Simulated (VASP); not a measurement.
Input of a VASP 6.6.1 run:

Contents of INCAR:

```
SYSTEM = Au8Br7
ALGO = Fast ; EDIFF = 1E-6
ENCUT = 520 ; GGA = PE
ISIF = 2 ; ISMEAR = -1
LASPH = .TRUE. ; LCHARG = .FALSE.
LREAL = Auto ; LWAVE = .FALSE.
NBANDS = 82 ; NELM = 100
PREC = Accurate ; SIGMA = 0.1
```

Contents of KPOINTS:

```
k-points
0
G
  3 3 2
  0 0 0
```

The input POSCAR:

```
Au8Br7
1.0
   -3.4350960000      3.4350960000      4.5794680000
    3.4350960000     -3.4350960000      4.5794680000
    6.8701920000      6.8701920000     -9.1589360000
Au Br
8 7
Direct
   -0.0016643716     -0.0159438852     -0.0029430764
    0.0639725890      0.6290597074      0.0730622230
    0.5266515793     -0.0047519099      0.2670442107
    0.0746182381      0.0508190488      0.2383523634
   -0.0048825410      0.0164028904      0.4092893619
   -0.0201003518      0.5034832686      0.4919700934
    0.4406632721     -0.0496946393      0.7325685367
   -0.0308664278     -0.0470096447      0.7648852463
    0.4445368804      0.1774332827      0.1319758604
    0.1086668359      0.5010253027      0.3472435705
    0.6347805365      0.8319804109      0.4099830834
    0.4158487422      0.1695067186      0.6273222786
    0.1613814713      0.3915299154      0.8984831865
    0.5567231755      0.7955715221      0.8773022646
    0.8123487481      0.5101994050      0.6222635408
```

Potentials or basis: VASP PAW PBE potentials, release 64 (Au, Br).

The run is started by

```bash
$ cat potpaw_PBE.64/Au/POTCAR potpaw_PBE.64/Br/POTCAR > POTCAR
$ mpirun -np 1 vasp_std > vasp.out
```

Predict the pressure.

1.6 GPa.

What does it give for the band gap on the k mesh?

None (metal or under the smearing width).

Predict the largest force.

0.012 eV/Å.

Forces in eV/Å, atoms in the order of the input:
```
Au  -0.001  0.004 -0.003
Au   0.003  0.000  0.005
Au  -0.002  0.003  0.008
Au  -0.003 -0.001  0.007
Au   0.006 -0.006 -0.009
Au  -0.008  0.001  0.002
Au  -0.001 -0.001  0.001
Au   0.000 -0.001  0.001
Br   0.000  0.003 -0.008
Br   0.001  0.003 -0.007
Br   0.001 -0.001 -0.002
Br   0.005  0.000 -0.002
Br  -0.001  0.005 -0.005
Br  -0.001  0.002  0.005
Br   0.002 -0.009  0.006
```

Caveat: the k mesh is coarse (spacing up to 0.38 Å⁻¹), so the values aren't converged; an odd number of electrons without spin polarisation forces a metal; a magnetic or distorted state may lie lower. Spin-orbit coupling is left out, which matters for the levels of Au.

Cost: the PBE single point behind this (15 atoms in its input) took 6.2 min on one MPI rank of Intel Xeon 6975P-C (Granite Rapids). The host was shared with other jobs.
